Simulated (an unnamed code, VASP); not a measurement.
# ZrSe2 in two plane-wave programs

Wanted: the spread between two codes on one cell, functional and k mesh. The cell is taken from a series of runs on this material, whose earlier steps may have relaxed, scaled, displaced or heated it; both programs get it as it stands.

Calculated with the unnamed code; plane waves, with VASP 6.6.1 beside it; PBEsol.

**1. Set-up**

Symmetry: P-3m1, No. 164, trigonal system. The conventional cell has a = 3.729 Å, b = 3.729 Å, c = 6.137 Å, α = 90.00°, β = 90.00°, γ = 120.00°. Nearest to Zr lie 6 Se at 2.68 Å. Nearest to Se lie 3 Zr at 2.68 Å. Farther neighbours and most contacts between anions are not listed.

Structure file:

```xyz
3
Lattice="3.7293 0.0000 0.0000 -1.8646 3.2296 0.0000 0.0000 0.0000 6.1370" Properties=species:S:1:pos:R:3 pbc="T T T"
Zr    0.0000    0.0000    0.0000
Se    1.8646    1.0765    4.5496
Se    0.0000    2.1531    1.5875
```

**2. VASP: zone-centre phonons, PBEsol**

Second derivatives magnify differences that forces hide, and they need a tight electronic threshold.

Lines of VASP's logs that name or quote its potential files are left out.

File INCAR:

```
SYSTEM = ZrSe2
PREC = Accurate
ENCUT = 500
EDIFF = 1E-08
NELM = 120
ISMEAR = 0
SIGMA = 0.01
LREAL = .FALSE.
ALGO = Normal
GGA = PS
NBANDS = 18
LASPH = .TRUE.
LORBIT = 11
LWAVE = .FALSE.
LCHARG = .FALSE.
ISIF = 2
IBRION = 8
GGA_COMPAT = .FALSE.
KPAR = 2
```

File POSCAR:

```
ZrSe2
1.0
    3.7292541186      0.0000000000      0.0000000000
   -1.8646270593      3.2296288039      0.0000000000
    0.0000000000      0.0000000000      6.1370325105
Zr Se
1 2
Direct
    0.0000000000      0.0000000000      0.0000000000
    0.6666666667      0.3333333333      0.7413279787
    0.3333333333      0.6666666667      0.2586720213
```

File KPOINTS:

```
Automatic mesh
0
Gamma
12 12 6
0 0 0
```

PAW data sets: Zr_sv and Se (PBE family, release 64).

The run is started by

```bash
mpirun -np 2 vasp_std
```

Numbers of over 12 decimals in the logs are rounded to 6 here.

Output:

```text
[banner, memory and clock lines left out]
running    2 mpi-ranks, on    1 nodes
 distrk:  each k-point on    1 cores,    2 groups
 distr:  one band on    1 cores,    1 groups

 POSCAR found type information on POSCAR ZrSe
 POSCAR found :  2 types and       3 ions
|                                                                             |
|               ----> ADVICE to this user running VASP <----                  |
|                                                                             |
|     You enforced a specific xc type in the INCAR file but a different       |
|     [... a line on the potential file left out ...]
|     I HOPE YOU KNOW WHAT YOU ARE DOING!                                     |
|                                                                             |

 LDA part: xc-table for (Slater+PW92), standard interpolation
 POSCAR, INCAR and KPOINTS ok, starting setup
 FFT: planning ... GRIDC
 FFT: planning ... GRID_SOFT
 FFT: planning ... GRID
 WAVECAR not read
 entering main loop
       N       E                     dE             d eps       ncg     rms          rms(c)
DAV:   1     0.160175943253E+03    0.16018E+03   -0.11490E+04  3600   0.118E+03
DAV:   2    -0.128596327064E+02   -0.17304E+03   -0.16987E+03  4636   0.275E+02
DAV:   3    -0.220807943964E+02   -0.92212E+01   -0.91436E+01  5888   0.576E+01
DAV:   4    -0.223324281077E+02   -0.25163E+00   -0.25133E+00  5014   0.795E+00
DAV:   5    -0.223368310460E+02   -0.44029E-02   -0.44015E-02  5394   0.903E-01    0.141E+01
DAV:   6    -0.209048954240E+02    0.14319E+01   -0.51286E+00  4066   0.124E+01    0.577E+00
DAV:   7    -0.208235920304E+02    0.81303E-01   -0.45586E-01  4306   0.373E+00    0.274E+00
DAV:   8    -0.208156750043E+02    0.79170E-02   -0.91380E-02  4800   0.177E+00    0.487E-01
DAV:   9    -0.208155055531E+02    0.16945E-03   -0.10507E-02  4156   0.752E-01    0.234E-01
DAV:  10    -0.208156415044E+02   -0.13595E-03   -0.92093E-04  5352   0.231E-01    0.105E-01
DAV:  11    -0.208156112353E+02    0.30269E-04   -0.36914E-05  4406   0.432E-02    0.236E-02
DAV:  12    -0.208156146627E+02   -0.34274E-05   -0.14800E-05  4430   0.251E-02    0.710E-03
DAV:  13    -0.208156147649E+02   -0.10225E-06   -0.66562E-07  4752   0.526E-03    0.297E-03
DAV:  14    -0.208156148315E+02   -0.66573E-07   -0.39951E-07  4116   0.377E-03    0.812E-04
DAV:  15    -0.208156148100E+02    0.21547E-07   -0.29022E-08  4460   0.117E-03    0.487E-04
DAV:  16    -0.208156148321E+02   -0.22142E-07   -0.24929E-09  2358   0.332E-04    0.729E-05
DAV:  17    -0.208156148356E+02   -0.35222E-08   -0.28539E-10  2290   0.127E-04
   1 F= -.20815615E+02 E0= -.20815615E+02  d E =-.118145E-11
 Linear response reoptimize wavefunctions to high precision
DAV:   1    -0.208156148366E+02   -0.95088E-09   -0.59347E-11  2424   0.468E-05
DAV:   2    -0.208156148365E+02    0.26375E-10   -0.20750E-11  2230   0.231E-05
 Linear response DOF=           4
 Linear response progress:
  Degree of freedom:   1/  4
       N       E                     dE             d eps       ncg     rms          rms(c)
RMM:   1    -0.725587355660E+00   -0.72559E+00    0.31231E+00  9639   0.148E+01
RMM:   2    -0.673539029533E+00    0.52048E-01   -0.21437E-01 13876   0.284E+00    0.220E-01
RMM:   3    -0.675729515838E+00   -0.21905E-02   -0.36993E-02 16546   0.857E-01    0.858E-02
RMM:   4    -0.678162124772E+00   -0.24326E-02   -0.77324E-03 20592   0.292E-01    0.506E-02
RMM:   5    -0.678502764532E+00   -0.34064E-03   -0.55916E-04 20800   0.937E-02    0.190E-02
RMM:   6    -0.678463202772E+00    0.39562E-04   -0.95409E-05 21497   0.433E-02    0.196E-03
RMM:   7    -0.678437355068E+00    0.25848E-04   -0.31316E-05 21995   0.217E-02    0.157E-03
RMM:   8    -0.678444693100E+00   -0.73380E-05   -0.15379E-05 22722   0.128E-02    0.782E-04
RMM:   9    -0.678453525686E+00   -0.88326E-05   -0.10012E-05 22565   0.845E-03    0.150E-04
RMM:  10    -0.678454605685E+00   -0.10800E-05   -0.55204E-06 23278   0.591E-03    0.107E-04
RMM:  11    -0.678454239072E+00    0.36661E-06   -0.43245E-06 23439   0.448E-03    0.185E-04
RMM:  12    -0.678454850362E+00   -0.61129E-06   -0.30700E-06 23002   0.352E-03    0.183E-04
RMM:  13    -0.678455754515E+00   -0.90415E-06   -0.26874E-06 22974   0.287E-03    0.203E-04
RMM:  14    -0.678456703082E+00   -0.94857E-06   -0.19098E-06 22844   0.239E-03    0.208E-04
 first order change of Fermi-energy  -0.96423E-04
 force on displaced ion       1 direction 1 :  -2.590   0.000   0.000
 Linear response progress:
  Degree of freedom:   2/  4
       N       E                     dE             d eps       ncg     rms          rms(c)
RMM:   1    -0.802296201157E+00   -0.80230E+00    0.34678E+00  4021   0.154E+01
RMM:   2    -0.751326481777E+00    0.50970E-01   -0.19513E-01  5737   0.265E+00    0.232E-01
RMM:   3    -0.753660753366E+00   -0.23343E-02   -0.41069E-02  6928   0.808E-01    0.929E-02
RMM:   4    -0.756817790921E+00   -0.31570E-02   -0.10834E-02  8508   0.281E-01    0.666E-02
RMM:   5    -0.757114375589E+00   -0.29658E-03   -0.23782E-04  8392   0.673E-02    0.358E-02
RMM:   6    -0.757175441057E+00   -0.61065E-04   -0.58913E-05  8106   0.377E-02    0.453E-03
RMM:   7    -0.757131984885E+00    0.43456E-04   -0.21573E-05  9089   0.178E-02    0.156E-03
RMM:   8    -0.757142557757E+00   -0.10573E-04   -0.96712E-06  9058   0.899E-03    0.103E-03
RMM:   9    -0.757145152252E+00   -0.25945E-05   -0.63903E-06  9147   0.541E-03    0.236E-04
RMM:  10    -0.757145475331E+00   -0.32308E-06   -0.10409E-05  9579   0.345E-03    0.205E-04
RMM:  11    -0.757145003638E+00    0.47169E-06   -0.16799E-05  9656   0.249E-03    0.170E-04
RMM:  12    -0.757142984938E+00    0.20187E-05   -0.15002E-05  9197   0.201E-03    0.192E-04
RMM:  13    -0.757143224783E+00   -0.23985E-06   -0.12058E-05  9188   0.154E-03    0.902E-05
RMM:  14    -0.757143653994E+00   -0.42921E-06   -0.10051E-05  9443   0.126E-03    0.310E-05
[...]
RMM:  18    -0.757143632403E+00   -0.22616E-08   -0.38811E-06  9427   0.644E-04    0.200E-05
RMM:  19    -0.757143616114E+00    0.16289E-07   -0.31152E-06  9053   0.568E-04    0.134E-05
RMM:  20    -0.757143624613E+00   -0.84990E-08   -0.26878E-06  9264   0.499E-04    0.168E-05
RMM:  21    -0.757143622840E+00    0.17730E-08   -0.23452E-06  8993   0.444E-04    0.242E-05
RMM:  22    -0.757143623608E+00   -0.76802E-09   -0.20491E-06  9055   0.395E-04    0.276E-05
RMM:  23    -0.757143634972E+00   -0.11364E-07   -0.15068E-06  8281   0.355E-04    0.293E-05
RMM:  24    -0.757143632618E+00    0.23539E-08   -0.13728E-06  7827   0.320E-04    0.317E-05
RMM:  25    -0.757143641121E+00   -0.85031E-08   -0.12146E-06  8349   0.290E-04    0.330E-05
 first order change of Fermi-energy  -0.39457E-04
 force on displaced ion       1 direction 3 :  -0.000   0.000 -13.035
 Linear response progress:
  Degree of freedom:   3/  4
       N       E                     dE             d eps       ncg     rms          rms(c)
RMM:   1    -0.869775830791E-01   -0.86978E-01   -0.20316E-02 40243   0.131E+00
RMM:   2    -0.802359410498E-01    0.67416E-02   -0.58456E-03 30584   0.369E-01    0.960E-02
RMM:   3    -0.806164344027E-01   -0.38049E-03   -0.97952E-04 34004   0.125E-01    0.548E-02
RMM:   4    -0.810820689256E-01   -0.46563E-03   -0.27885E-04 32735   0.773E-02    0.105E-02
RMM:   5    -0.810604893447E-01    0.21580E-04   -0.86227E-05 36329   0.316E-02    0.537E-03
RMM:   6    -0.810805768296E-01   -0.20087E-04   -0.17642E-05 39102   0.136E-02    0.265E-03
RMM:   7    -0.810870263193E-01   -0.64495E-05   -0.12549E-06 39704   0.609E-03    0.158E-03
RMM:   8    -0.810908637770E-01   -0.38375E-05   -0.62012E-06 39930   0.315E-03    0.413E-04
RMM:   9    -0.810922597409E-01   -0.13960E-05    0.52071E-06 40987   0.156E-03    0.211E-04
RMM:  10    -0.810926543728E-01   -0.39463E-06   -0.14826E-06 41457   0.809E-04    0.407E-05
RMM:  11    -0.810927311633E-01   -0.76790E-07    0.17249E-06 41989   0.427E-04    0.411E-05
RMM:  12    -0.810926620330E-01    0.69130E-07   -0.57175E-07 41910   0.238E-04    0.930E-06
RMM:  13    -0.810927064807E-01   -0.44448E-07    0.38908E-07 42094   0.139E-04    0.794E-06
RMM:  14    -0.810927413643E-01   -0.34884E-07   -0.18979E-07 41158   0.909E-05    0.616E-06
RMM:  15    -0.810927495291E-01   -0.81649E-08    0.99838E-08 41827   0.639E-05    0.891E-07
 first order change of Fermi-energy   0.21974E-04
 force on displaced ion       2 direction 1 :  -3.659  -0.000  -0.000
 Linear response progress:
  Degree of freedom:   4/  4
       N       E                     dE             d eps       ncg     rms          rms(c)
RMM:   1    -0.107806375003E+00   -0.10781E+00   -0.11501E-02  9041   0.132E+00
RMM:   2    -0.998432762177E-01    0.79631E-02   -0.49658E-03  7009   0.354E-01    0.170E-01
RMM:   3    -0.100019789900E+00   -0.17651E-03   -0.76489E-04  7313   0.120E-01    0.115E-01
RMM:   4    -0.100177162307E+00   -0.15737E-03   -0.22139E-04  7855   0.596E-02    0.482E-02
RMM:   5    -0.100291175918E+00   -0.11401E-03   -0.63804E-05  8108   0.333E-02    0.991E-03
RMM:   6    -0.100285265781E+00    0.59101E-05   -0.18092E-05  8583   0.151E-02    0.406E-03
RMM:   7    -0.100281431112E+00    0.38347E-05   -0.47977E-06  8390   0.780E-03    0.118E-03
RMM:   8    -0.100279537155E+00    0.18940E-05   -0.13441E-06  8771   0.367E-03    0.528E-04
RMM:   9    -0.100281439159E+00   -0.19020E-05   -0.43998E-07  8743   0.195E-03    0.137E-04
RMM:  10    -0.100281532447E+00   -0.93288E-07    0.39568E-06  9078   0.950E-04    0.524E-05
RMM:  11    -0.100281595074E+00   -0.62628E-07    0.16142E-08  9025   0.513E-04    0.351E-05
RMM:  12    -0.100281580110E+00    0.14964E-07    0.98480E-07  9082   0.273E-04    0.116E-05
RMM:  13    -0.100281571593E+00    0.85171E-08   -0.64615E-08  9032   0.161E-04    0.153E-05
 first order change of Fermi-energy  -0.68343E+00
 force on displaced ion       2 direction 3 :   0.000  -0.000  -8.521
 Linear response finished
```

Parts of OUTCAR (step 2):

```text
ion  position               nearest neighbor table
   1  0.000  0.000  0.000-   2 2.68   3 2.68   2 2.68   3 2.68   2 2.68   3 2.68
   2  0.667  0.333  0.741-   1 2.68   1 2.68   1 2.68
   3  0.333  0.667  0.259-   1 2.68   1 2.68   1 2.68

  LATTYP: Found a hexagonal cell.
 ALAT       =     3.7292541186
 C/A-ratio  =     1.6456461038

 Subroutine GETGRP returns: Found 12 space group operations
 (whereof 12 operations were pure point group operations)

The static configuration has the point symmetry D_3d.

 Found    100 irreducible k-points:

   k-points           NKPTS =    100   k-points in BZ     NKDIM =    100   number of bands    NBANDS=     18

   dimension x,y,z NGX =    28 NGY =   28 NGZ =   48
   dimension x,y,z NGXF=    56 NGYF=   56 NGZF=   96

   ENCUT  =  500.0 eV  36.75 Ry    6.06 a.u.   6.80  6.80 11.19*2*pi/ulx,y,z

   NELECT =      24.0000    total number of electrons

 k-points in reciprocal lattice and weights: Automatic mesh
   0.00000000  0.00000000  0.00000000       0.001
   0.08333333 -0.00000000  0.00000000       0.007
   0.16666667  0.00000000  0.00000000       0.007
   0.25000000  0.00000000  0.00000000       0.007
   0.33333333  0.00000000  0.00000000       0.007
   0.41666667 -0.00000000  0.00000000       0.007
   0.50000000  0.00000000  0.00000000       0.003
   0.08333333  0.08333333  0.00000000       0.007
   0.16666667  0.08333333  0.00000000       0.014
[...]
0.33333333  0.25000000  0.50000000       0.014
   0.33333333  0.33333333  0.50000000       0.002

 average (electrostatic) potential at core
       1 -79.4250       2 -52.9346       3 -52.9346

  Total        0.0768215      0.0768215      0.0875442      0.0000000     -0.0000000      0.0000000
  in kB        1.6651773      1.6651773      1.8976008      0.0000000     -0.0000000      0.0000000
  external PRESSURE =       1.7426518 kB  Pullay stress =       0.0000000 kB

  energy-cutoff  :      500.00
  volume of cell :       73.92
      direct lattice vectors                 reciprocal lattice vectors
     3.729254119  0.000000000  0.000000000     0.268150136  0.154816553  0.000000000
    -1.864627059  3.229628804  0.000000000     0.000000000  0.309633107  0.000000000
     0.000000000  0.000000000  6.137032511     0.000000000  0.000000000  0.162945202

 POSITION                                       TOTAL-FORCE (eV/Angst)
 -----------------------------------------------------------------------------------
      0.00000      0.00000      0.00000         0.000000      0.000000      0.000000
      1.86463      1.07654      4.54955         0.000000     -0.000000     -0.027951
     -0.00000      2.15309      1.58748        -0.000000      0.000000      0.027951
 -----------------------------------------------------------------------------------
    total drift:                                0.000000     -0.000000      0.000000

 Eigenvectors and eigenvalues of the dynamical matrix
 ----------------------------------------------------

   1 f  =    7.422798 THz    46.638816 2PiTHz  247.597891 cm-1    30.698212 meV
             X         Y         Z           dx          dy          dz
      0.000000  0.000000  0.000000    -0.000000   -0.000000   -0.796126
      1.864627  1.076543  4.549554    -0.000000   -0.000000    0.427892
     -0.000000  2.153086  1.587479     0.000000    0.000000    0.427892

   2 f  =    5.707375 THz    35.860495 2PiTHz  190.377538 cm-1    23.603796 meV
             X         Y         Z           dx          dy          dz
      0.000000  0.000000  0.000000    -0.000000    0.000000   -0.000000
      1.864627  1.076543  4.549554    -0.000000   -0.000000    0.707107
     -0.000000  2.153086  1.587479     0.000000    0.000000   -0.707107

   3 f  =    4.334740 THz    27.235974 2PiTHz  144.591357 cm-1    17.927035 meV
             X         Y         Z           dx          dy          dz
      0.000000  0.000000  0.000000     0.000000   -0.000000   -0.000000
      1.864627  1.076543  4.549554     0.000008   -0.707107   -0.000000
     -0.000000  2.153086  1.587479    -0.000008    0.707107   -0.000000

   4 f  =    4.334740 THz    27.235974 2PiTHz  144.591357 cm-1    17.927035 meV
             X         Y         Z           dx          dy          dz
      0.000000  0.000000  0.000000    -0.000000    0.000000    0.000000
      1.864627  1.076543  4.549554    -0.707107   -0.000008   -0.000000
     -0.000000  2.153086  1.587479     0.707107    0.000008    0.000000

   5 f  =    3.286576 THz    20.650167 2PiTHz  109.628382 cm-1    13.592181 meV
             X         Y         Z           dx          dy          dz
      0.000000  0.000000  0.000000    -0.000003   -0.801511   -0.000000
      1.864627  1.076543  4.549554     0.000002    0.422836   -0.000000
     -0.000000  2.153086  1.587479     0.000002    0.422836   -0.000000

   6 f  =    3.286576 THz    20.650167 2PiTHz  109.628382 cm-1    13.592181 meV
             X         Y         Z           dx          dy          dz
      0.000000  0.000000  0.000000     0.801511   -0.000003   -0.000000
      1.864627  1.076543  4.549554    -0.422836    0.000002   -0.000000
     -0.000000  2.153086  1.587479    -0.422836    0.000002   -0.000000

   7 f/i=    0.000254 THz     0.001594 2PiTHz    0.008464 cm-1     0.001049 meV
             X         Y         Z           dx          dy          dz
      0.000000  0.000000  0.000000     0.000000   -0.000000    0.605130
      1.864627  1.076543  4.549554     0.000000   -0.000000    0.562946
     -0.000000  2.153086  1.587479     0.000000   -0.000000    0.562946

   8 f/i=    0.029306 THz     0.184135 2PiTHz    0.977545 cm-1     0.121200 meV
             X         Y         Z           dx          dy          dz
      0.000000  0.000000  0.000000    -0.594383    0.065495    0.000000
      1.864627  1.076543  4.549554    -0.563344    0.062075    0.000000
     -0.000000  2.153086  1.587479    -0.563344    0.062075    0.000000

   9 f/i=    0.029306 THz     0.184135 2PiTHz    0.977545 cm-1     0.121200 meV
             X         Y         Z           dx          dy          dz
      0.000000  0.000000  0.000000     0.065495    0.594383    0.000000
      1.864627  1.076543  4.549554     0.062075    0.563344    0.000000
     -0.000000  2.153086  1.587479     0.062075    0.563344    0.000000

 ELASTIC MODULI CONTR FROM IONIC RELAXATION (kBar)
 Direction    XX          YY          ZZ          XY          YZ          ZX
 --------------------------------------------------------------------------------
 XX        -408.9467   -244.2468   -560.2492     -0.0000    231.1664      0.0000
 YY        -244.2468   -408.9467   -560.2492     -0.0000   -231.1664      0.0000
 ZZ        -560.2492   -560.2492   -961.0602     -0.0000     -0.0000      0.0000
 XY          -0.0000     -0.0000     -0.0000    -82.3499      0.0000    212.6805
 YZ         231.1664   -231.1664     -0.0000      0.0000   -648.9126     -0.0000
 ZX           0.0000      0.0000      0.0000    212.6805     -0.0000   -549.2779
 --------------------------------------------------------------------------------
```

[end of part 1 of 2]

[Lines on the potential files, build, host, timing and source positions are cut from VASP's logs without a mark.]

[Logs are printed without paths, hosts, clocks, repeated set-up lines and the standing remarks that a program may print on its own settings, such as how far it seeks lower states.]

[Hosts, paths, dates, database ids (printed as entryN), source tags and the programs' standing remarks are cut or masked in the printed files.]

[VASP runs that did not converge can be left out without a line of their own.]
